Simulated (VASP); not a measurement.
# SiC (Moissanite): exact exchange and RPA correlation, part 4 of 7

Aim: total energies of SiC (Moissanite) from exact exchange and RPA correlation, beside cheaper functionals. The scan starts from a database cell, scaled to the smallest volume of the series. The cell is of the wurtzite type, one of the forms listed for this formula. The start is a cell from a database of measured crystal structures.

VASP 6.6.1, plane waves and PAW; the level of theory is named at each step.

So far. Step 14 (Orbitals for comparison: HSE06, volume ratio 0.96): The run ends at a pressure of 5.11 GPa, with forces up to 0.80 eV/Å. Step 15 (Comparison: HSE06, volume ratio 0.96): Its energy is -8.7064 eV an atom, on a zero of its own.

### 16. Orbitals, volume ratio 0.99

This step: LDA; plane waves and PAW (Si_GW, C_GW) (VASP 6.6.1).

The same chain follows at a volume ratio of 0.99.

The input, INCAR:

```
SYSTEM = SiC
PREC = Accurate
ENCUT = 460
EDIFF = 1E-08
NELM = 100
ISMEAR = 0
SIGMA = 0.05
LREAL = .FALSE.
ALGO = Normal
GGA = CA
NBANDS = 14
LORBIT = 11
LWAVE = .TRUE.
LCHARG = .FALSE.
KPAR = 4
```

The input, POSCAR:

```
SiC
1.0
    3.0657122977      0.0000000000      0.0000000000
   -1.5328561489      2.6549847305      0.0000000000
    0.0000000000      0.0000000000      5.0311169307
Si C
2 2
Direct
    0.6666666667      0.3333333333      0.5000000000
    0.3333333333      0.6666666667      0.0000000000
    0.6666666667      0.3333333333      0.8850000000
    0.3333333333      0.6666666667      0.3850000000
```

The input, KPOINTS:

```
Automatic mesh
0
Gamma
6 6 3
0 0 0
```

Potentials, in the order of the species: Si_GW and C_GW (LDA family, release 64).

On the command line:

```console
$ mpirun -np 4 vasp_std
```

The program printed:

```text
[... set-up lines as in an earlier step ...]
 entering main loop
       N       E                     dE             d eps       ncg     rms          rms(c)
DAV:   1     0.279552658586E+02    0.27955E+02   -0.68336E+03   448   0.945E+02
DAV:   2    -0.342505181854E+02   -0.62206E+02   -0.54184E+02   620   0.208E+02
DAV:   3    -0.373491250158E+02   -0.30986E+01   -0.30620E+01   548   0.431E+01
DAV:   4    -0.374644900182E+02   -0.11537E+00   -0.11517E+00   596   0.100E+01
[...]
DAV:  13    -0.332356925980E+02    0.30064E-06   -0.13472E-06   600   0.942E-03    0.246E-04
DAV:  14    -0.332356926196E+02   -0.21678E-07   -0.53704E-08   518   0.211E-03    0.180E-04
DAV:  15    -0.332356926226E+02   -0.30001E-08   -0.78118E-09   412   0.103E-03
   1 F= -.33235693E+02 E0= -.33235693E+02  d E =-.166159E-13
 writing wavefunctions
```

Elapsed: 3.2 s, on 4 MPI ranks of Intel Xeon Platinum 8259CL at 2.50GHz (Skylake/Cascade Lake), shared host; peak memory 0.51 GiB.

OUTCAR, selected parts (step 16):

```text
  Total       -0.1560922     -0.1560922     -1.3446972      0.0000000     -0.0000000      0.0000000
  in kB       -6.1070859     -6.1070859    -52.6110842      0.0000000     -0.0000000      0.0000000
  external PRESSURE =     -21.6084186 kB  Pullay stress =       0.0000000 kB

 POSITION                                       TOTAL-FORCE (eV/Angst)
 -----------------------------------------------------------------------------------
      1.53286      0.88499      2.51556         0.000000     -0.000000      0.750330
     -0.00000      1.76999      0.00000        -0.000000      0.000000      0.750330
      1.53286      0.88499      4.45254        -0.000000      0.000000     -0.750330
     -0.00000      1.76999      1.93698         0.000000     -0.000000     -0.750330
 -----------------------------------------------------------------------------------
    total drift:                                0.000000      0.000000     -0.000002

  FREE ENERGIE OF THE ION-ELECTRON SYSTEM (eV)
  ---------------------------------------------------
  free  energy   TOTEN  =       -33.2356926226 eV

  energy  without entropy=      -33.2356926226  energy(sigma->0) =      -33.23569262

[... 1 part as in an earlier step ...]

[... 2 further parts left out ...]
[key lines of the parts left out:]
E-fermi :   8.3945
```

The printed pressure carries a basis-set error: in the mean of the scan, the starting functional's lies 0.9 GPa under the slope of its energy curve.

### 17. Exact exchange, volume ratio 0.99

This step: Hartree-Fock energy on LDA orbitals; plane waves and PAW (Si_GW, C_GW) (VASP 6.6.1).

Exact exchange at this point.

The input, INCAR:

```
SYSTEM = SiC
PREC = Accurate
ENCUT = 460
ISMEAR = 0
SIGMA = 0.05
LREAL = .FALSE.
GGA = CA
NBANDS = 14
ALGO = Eigenval
NELM = 1
LHFCALC = .TRUE.
AEXX = 1
ALDAC = 0
AGGAC = 0
PRECFOCK = Normal
LWAVE = .FALSE.
LCHARG = .FALSE.
```

POSCAR is that of step 16.

KPOINTS is that of step 16.

The WAVECAR or CHGCAR of an earlier step is read.

On the command line:

```console
$ mpirun -np 4 vasp_std
```

The program printed:

```text
[... set-up lines as in an earlier step ...]
 entering main loop
       N       E                     dE             d eps       ncg     rms          rms(c)
EIG:   1    -0.500075754217E+02   -0.50008E+02    0.00000E+00     0   0.000E+00
   1 F= -.50007575E+02 E0= -.50007575E+02  d E =-.273084E-34
```

Elapsed: 39 s, on 4 MPI ranks; peak memory 0.47 GiB.

OUTCAR, selected parts (step 17):

```text
 POSITION                                       TOTAL-FORCE (eV/Angst)
 -----------------------------------------------------------------------------------
      1.53286      0.88499      2.51556         0.000000      0.000000      0.796063
     -0.00000      1.76999      0.00000        -0.000000      0.000000      0.796063
      1.53286      0.88499      4.45254        -0.000000      0.000000     -0.796063
     -0.00000      1.76999      1.93698         0.000000     -0.000000     -0.796063
 -----------------------------------------------------------------------------------
    total drift:                                0.000000     -0.000000      0.095071

  FREE ENERGIE OF THE ION-ELECTRON SYSTEM (eV)
  ---------------------------------------------------
  free  energy   TOTEN  =       -50.0075754217 eV

  energy  without entropy=      -50.0075754217  energy(sigma->0) =      -50.00757542

[... 2 parts as in an earlier step ...]

[... 1 further part left out ...]
[key lines of the parts left out:]
E-fermi :   8.5746
```

The Hartree-Fock energy on these orbitals is -12.5019 eV an atom.

### 18. Empty bands, volume ratio 0.99

This step: LDA; plane waves and PAW (Si_GW, C_GW) (VASP 6.6.1).

The empty bands are made again, for the run that follows.

The input, INCAR:

```
SYSTEM = SiC
PREC = Accurate
ENCUT = 460
ISMEAR = 0
SIGMA = 0.05
LREAL = .FALSE.
GGA = CA
NBANDS = 940
ALGO = Exact
NELM = 1
LWAVE = .TRUE.
LCHARG = .FALSE.
LOPTICS = .TRUE.
NEDOS = 1000
CSHIFT = 0.1
```

POSCAR is that of step 17.

KPOINTS is that of step 17.

On the command line:

```console
$ mpirun -np 4 vasp_std
```

The program printed:

```text
[banner, memory and clock lines left out]
running    4 mpi-ranks, on    1 nodes
[...]
LDA part: xc-table for (Slater(with rela. corr.)+CA(PZ))
 , standard interpolation
 found WAVECAR, reading the header
  number of bands has changed, file:    14 present:   940
  trying to continue reading WAVECAR, but it might fail
 POSCAR, INCAR and KPOINTS ok, starting setup
[...]
reading WAVECAR
 random initialization beyond band           14
 the WAVECAR file was read successfully
 initial charge from wavefunction
 entering main loop
       N       E                     dE             d eps       ncg     rms          rms(c)
DIA:   1    -0.332356926249E+02   -0.33236E+02    0.00000E+00     0   0.000E+00
   1 F= -.33235693E+02 E0= -.33235693E+02  d E =-.271799E-38
 writing wavefunctions
 optical routines
 imaginary and real dielectric function
 recalculating local potential from charge density
 direction            1
 direction            2
 direction            3
```

The job ended after 15 s (4 MPI ranks; peak memory 0.96 GiB; 56 s of CPU time).

OUTCAR, selected parts (step 18):

```text
  Total       -0.1561910     -0.1561910     -1.3448053      0.0000000      0.0000000      0.0000000
  in kB       -6.1109496     -6.1109496    -52.6153144      0.0000000      0.0000000      0.0000000
  external PRESSURE =     -21.6124045 kB  Pullay stress =       0.0000000 kB

 POSITION                                       TOTAL-FORCE (eV/Angst)
 -----------------------------------------------------------------------------------
      1.53286      0.88499      2.51556         0.000000      0.000000      0.750333
     -0.00000      1.76999      0.00000        -0.000000     -0.000000      0.750333
      1.53286      0.88499      4.45254        -0.000000      0.000000     -0.750333
     -0.00000      1.76999      1.93698         0.000000     -0.000000     -0.750333
 -----------------------------------------------------------------------------------
    total drift:                                0.000000      0.000000     -0.000008

  FREE ENERGIE OF THE ION-ELECTRON SYSTEM (eV)
  ---------------------------------------------------
  free  energy   TOTEN  =       -33.2356926249 eV

  energy  without entropy=      -33.2356926249  energy(sigma->0) =      -33.23569262

[... 1 part as in an earlier step ...]

[... 2 further parts left out ...]
[key lines of the parts left out:]
E-fermi :   8.6010
```

WAVECAR now holds 940 bands for 16 electrons.

### 19. RPA correlation, volume ratio 0.99

This step: RPA correlation on LDA orbitals; plane waves and PAW (Si_GW, C_GW) (VASP 6.6.1).

RPA correlation at this point.

The input, INCAR:

```
SYSTEM = SiC
PREC = Accurate
ENCUT = 460
ISMEAR = 0
SIGMA = 0.05
LREAL = .FALSE.
GGA = CA
NBANDS = 940
ALGO = ACFDT
ENCUTGW = 200
NOMEGA = 12
PRECFOCK = Fast
LWAVE = .FALSE.
LCHARG = .FALSE.
```

POSCAR is that of step 18.

KPOINTS is that of step 18.

On the command line:

```console
$ mpirun -np 4 vasp_std
```

The program printed:

```text
[banner, memory and clock lines left out]
running    4 mpi-ranks, on    1 nodes
[...]
LDA part: xc-table for (Slater(with rela. corr.)+CA(PZ))
 , standard interpolation
 found WAVECAR, reading the header
 POSCAR, INCAR and KPOINTS ok, starting setup
[...]
reading WAVECAR
 the WAVECAR file was read successfully
 initial charge from wavefunction
 available memory per node:    134.47 GB, setting MAXMEM to    137698

 The Fermi energy was updated, please check that it is located mid-gap
 values below the HOMO (VB) or above the LUMO (CB) will cause erroneous energies
 E-fermi :   9.2417

 the WAVEDER file was read successfully
 set NWRITE>2 for more details about minimax calculation
 number of imaginary grid points requested:      12
 number of distinct grids requested:  1
 quadrature errors minimized for energies in [ 0.218E+01, 0.461E+03 ]
 bosonic grid (T=0, re) determined with error: 0.2373E-07
 bosonic grid (re): 0.2373E-07
       0.5041       1.6332       3.1640       5.5083       9.3453
[...]
NQ=   8    0.0000    0.0000    0.3333,
|.........|.........|.........|.........
 performed      76968000 updates of chi_q(r,r)
 total number of BLAS operations      43502.79 Gflops
NQ=   9    0.1667    0.0000    0.3333,
|.........|.........|.........|.........
 performed      86589000 updates of chi_q(r,r)
 total number of BLAS operations      48990.27 Gflops
NQ=  10    0.3333    0.0000    0.3333,
|.........|.........|.........|.........
 performed      96210000 updates of chi_q(r,r)
 total number of BLAS operations      54477.74 Gflops
NQ=  11    0.5000    0.0000    0.3333,
|.........|.........|.........|.........
 performed     105831000 updates of chi_q(r,r)
 total number of BLAS operations      59681.26 Gflops
NQ=  12    0.1667    0.1667    0.3333,
|.........|.........|.........|.........
 performed     115452000 updates of chi_q(r,r)
 total number of BLAS operations      65251.26 Gflops
NQ=  13    0.3333    0.1667    0.3333,
|.........|.........|.........|.........
 performed     125073000 updates of chi_q(r,r)
 total number of BLAS operations      70454.77 Gflops
NQ=  14    0.3333    0.3333    0.3333,
|.........|.........|.........|.........
 performed     134694000 updates of chi_q(r,r)
 total number of BLAS operations      75460.08 Gflops
 entering main loop
```

Wall time 13 min (4 MPI ranks); peak memory 2.3 GiB.

OUTCAR, selected parts (step 19):

```text
      cutoff energy     smooth cutoff   RPA   correlation   Hartree contr. to MP2
---------------------------------------------------------------------------------
            200.000           160.000      -24.6200205099      -39.3955342588
            190.476           152.381      -24.4929855084      -39.2571214305
            181.406           145.125      -24.3566913785      -39.1074718511
            172.768           138.214      -24.2102266066      -38.9452974363
            164.541           131.632      -24.0543423310      -38.7711518288
            156.705           125.364      -23.8871175590      -38.5825337110
            149.243           119.394      -23.7090453398      -38.3798283362
            142.136           113.709      -23.5206940045      -38.1633921043
  linear regression

[... 2 parts as in an earlier step ...]

[... 2 further parts left out ...]
[key lines of the parts left out:]
E-fermi :   9.2417
```

Extrapolated by the program to an infinite response cutoff, the correlation energy is -6.5654 eV an atom, -5 meV against the point before. With exact exchange the total is -19.0673 eV an atom.

### 20. Comparison: r2SCAN, volume ratio 0.99

This step: r2SCAN; plane waves and PAW (Si_GW, C_GW) (VASP 6.6.1).

The comparison at this point.

The input, INCAR:

```
SYSTEM = SiC
PREC = Accurate
ENCUT = 460
EDIFF = 1E-06
NELM = 100
ISMEAR = 0
SIGMA = 0.05
LREAL = .FALSE.
ALGO = Normal
METAGGA = R2SCAN
LASPH = .TRUE.
NBANDS = 14
LWAVE = .FALSE.
LCHARG = .FALSE.
KPAR = 4
```

POSCAR is that of step 19.

KPOINTS is that of step 19.

On the command line:

```console
$ mpirun -np 4 vasp_std
```

The program printed:

```text
[... set-up lines as in an earlier step ...]
 entering main loop
       N       E                     dE             d eps       ncg     rms          rms(c)
DAV:   1    -0.586967120375E+02   -0.58697E+02   -0.70589E+03   448   0.978E+02
DAV:   2    -0.122317624810E+03   -0.63621E+02   -0.55412E+02   590   0.215E+02
DAV:   3    -0.125867562638E+03   -0.35499E+01   -0.34946E+01   554   0.481E+01
DAV:   4    -0.126006309725E+03   -0.13875E+00   -0.13855E+00   588   0.112E+01
[...]
DAV:  11    -0.118666631994E+03    0.89039E-04   -0.32015E-04   604   0.169E-01    0.989E-03
DAV:  12    -0.118666635264E+03   -0.32699E-05   -0.17390E-05   570   0.363E-02    0.384E-03
DAV:  13    -0.118666635947E+03   -0.68313E-06   -0.23842E-06   518   0.136E-02
   1 F= -.11866664E+03 E0= -.11866664E+03  d E =-.991928E-17
```

Elapsed: 11 s, on 4 MPI ranks; peak memory 0.6 GiB; 44 s of CPU time.

OUTCAR, selected parts (step 20):

```text
  Total        0.6484386      0.6484386     -0.4639574     -0.0000000      0.0000000     -0.0000000
  in kB       25.3700658     25.3700658    -18.1522662     -0.0000000      0.0000000     -0.0000000
  external PRESSURE =      10.8626218 kB  Pullay stress =       0.0000000 kB

 POSITION                                       TOTAL-FORCE (eV/Angst)
 -----------------------------------------------------------------------------------
      1.53286      0.88499      2.51556         0.000000     -0.000000      0.782282
     -0.00000      1.76999      0.00000        -0.000000      0.000000      0.782282
      1.53286      0.88499      4.45254         0.000000      0.000000     -0.782282
     -0.00000      1.76999      1.93698         0.000000      0.000000     -0.782282
 -----------------------------------------------------------------------------------
    total drift:                                0.000000      0.000000      0.000816

  FREE ENERGIE OF THE ION-ELECTRON SYSTEM (eV)
  ---------------------------------------------------
  free  energy   TOTEN  =      -118.6666359467 eV

  energy  without entropy=     -118.6666359467  energy(sigma->0) =     -118.66663595

[... 2 parts as in an earlier step ...]

[... 1 further part left out ...]
[key lines of the parts left out:]
E-fermi :   8.5450
```

Its energy is -29.6667 eV an atom, on a zero of its own.

### 21. Orbitals for comparison: HSE06, volume ratio 0.99

This step: LDA; plane waves and PAW (Si_GW, C_GW) (VASP 6.6.1).

Starting orbitals, as before.

The input, INCAR:

```
SYSTEM = SiC
PREC = Accurate
ENCUT = 460
EDIFF = 1E-05
NELM = 100
ISMEAR = 0
SIGMA = 0.05
LREAL = .FALSE.
ALGO = Normal
GGA = CA
NBANDS = 14
LORBIT = 11
LWAVE = .TRUE.
LCHARG = .FALSE.
KPAR = 4
```

POSCAR is that of step 20.

KPOINTS is that of step 20.

On the command line:

```console
$ mpirun -np 4 vasp_std
```

The program printed:

```text
[... set-up lines as in an earlier step ...]
 entering main loop
       N       E                     dE             d eps       ncg     rms          rms(c)
[... 11 cycles as in an earlier step ...]
DAV:  12    -0.332356925607E+02    0.63060E-06   -0.68103E-06   400   0.301E-02
   1 F= -.33235693E+02 E0= -.33235693E+02  d E =-.174450E-13
 writing wavefunctions
```

Elapsed: 2.8 s, on 4 MPI ranks; peak memory 0.52 GiB; 9 s of CPU time.

OUTCAR, selected parts (step 21):

```text
  Total       -0.1579134     -0.1579134     -1.3459401      0.0000000      0.0000000      0.0000000
  in kB       -6.1783396     -6.1783396    -52.6597123      0.0000000      0.0000000      0.0000000
  external PRESSURE =     -21.6721305 kB  Pullay stress =       0.0000000 kB

 POSITION                                       TOTAL-FORCE (eV/Angst)
 -----------------------------------------------------------------------------------
      1.53286      0.88499      2.51556         0.000000     -0.000000      0.750243
     -0.00000      1.76999      0.00000        -0.000000      0.000000      0.750243
      1.53286      0.88499      4.45254         0.000000     -0.000000     -0.750243
     -0.00000      1.76999      1.93698        -0.000000      0.000000     -0.750243
 -----------------------------------------------------------------------------------
    total drift:                                0.000000      0.000000      0.000527

  FREE ENERGIE OF THE ION-ELECTRON SYSTEM (eV)
  ---------------------------------------------------
  free  energy   TOTEN  =       -33.2356925607 eV

  energy  without entropy=      -33.2356925607  energy(sigma->0) =      -33.23569256

[... 2 parts as in an earlier step ...]

[... 1 further part left out ...]
[key lines of the parts left out:]
E-fermi :   8.3946
```

The run ends at a pressure of -2.17 GPa, with forces up to 0.75 eV/Å.

### 22. Comparison: HSE06, volume ratio 0.99

This step: HSE06; plane waves and PAW (Si_GW, C_GW) (VASP 6.6.1).

The comparison at this point.

The input, INCAR:

```
SYSTEM = SiC
PREC = Accurate
ENCUT = 460
EDIFF = 1E-06
NELM = 100
ISMEAR = 0
SIGMA = 0.05
LREAL = .FALSE.
ALGO = Normal
LHFCALC = .TRUE.
AEXX = 0.25
GGA = PE
HFSCREEN = 0.2
LASPH = .TRUE.
NBANDS = 14
PRECFOCK = Fast
LWAVE = .FALSE.
LCHARG = .FALSE.
KPAR = 4
```

POSCAR is that of step 21.

KPOINTS is that of step 21.

The WAVECAR or CHGCAR of an earlier step is read.

On the command line:

```console
$ mpirun -np 4 vasp_std
```

The program printed:

```text
[... set-up lines as in an earlier step ...]
 entering main loop
       N       E                     dE             d eps       ncg     rms          rms(c)
DAV:   1    -0.348583324699E+02   -0.34858E+02   -0.10109E+00   464   0.135E+01    0.597E-01
DAV:   2    -0.348657973464E+02   -0.74649E-02   -0.43207E-02   542   0.180E+00    0.413E-01
DAV:   3    -0.348623541534E+02    0.34432E-02   -0.35114E-03   654   0.552E-01    0.246E-01
DAV:   4    -0.348615178229E+02    0.83633E-03   -0.77211E-04   636   0.212E-01    0.149E-01
[...]
DAV:   8    -0.348611274366E+02    0.94890E-05   -0.32818E-06   534   0.237E-02    0.174E-02
DAV:   9    -0.348611244255E+02    0.30111E-05   -0.77656E-07   358   0.126E-02    0.103E-02
DAV:  10    -0.348611235740E+02    0.85147E-06   -0.65275E-07   322   0.814E-03
   1 F= -.34861124E+02 E0= -.34861124E+02  d E =-.147078E-15
```

It took 2.2 min on 4 MPI ranks; peak memory 1 GiB.

From OUTCAR (step 22):

```text
 POSITION                                       TOTAL-FORCE (eV/Angst)
 -----------------------------------------------------------------------------------
      1.53286      0.88499      2.51556        -0.000000      0.000000      0.785627
     -0.00000      1.76999      0.00000        -0.000000      0.000000      0.785627
      1.53286      0.88499      4.45254         0.000000      0.000000     -0.785627
     -0.00000      1.76999      1.93698         0.000000     -0.000000     -0.785627
 -----------------------------------------------------------------------------------
    total drift:                                0.000000      0.000000      0.000019

  FREE ENERGIE OF THE ION-ELECTRON SYSTEM (eV)
  ---------------------------------------------------
  free  energy   TOTEN  =       -34.8611235740 eV

  energy  without entropy=      -34.8611235740  energy(sigma->0) =      -34.86112357

[... 2 parts as in an earlier step ...]

[... 1 further part left out ...]
[key lines of the parts left out:]
E-fermi :   8.0568
```

Its energy is -8.7153 eV an atom, on a zero of its own.

(Part 4 of 7 ends here.)

[Lines on the potential files, build, host, timing and source positions are cut from VASP's logs without a mark.]

[Logs are printed without paths, hosts, clocks, repeated set-up lines and the standing remarks that a program may print on its own settings, such as how far it seeks lower states.]

[Hosts, paths, dates, database ids (printed as entryN), source tags and the programs' standing remarks are cut or masked in the printed files.]

[Pressures printed for these runs are not shown converged in the cutoff: they can be off by several GPa and have the wrong sign.]
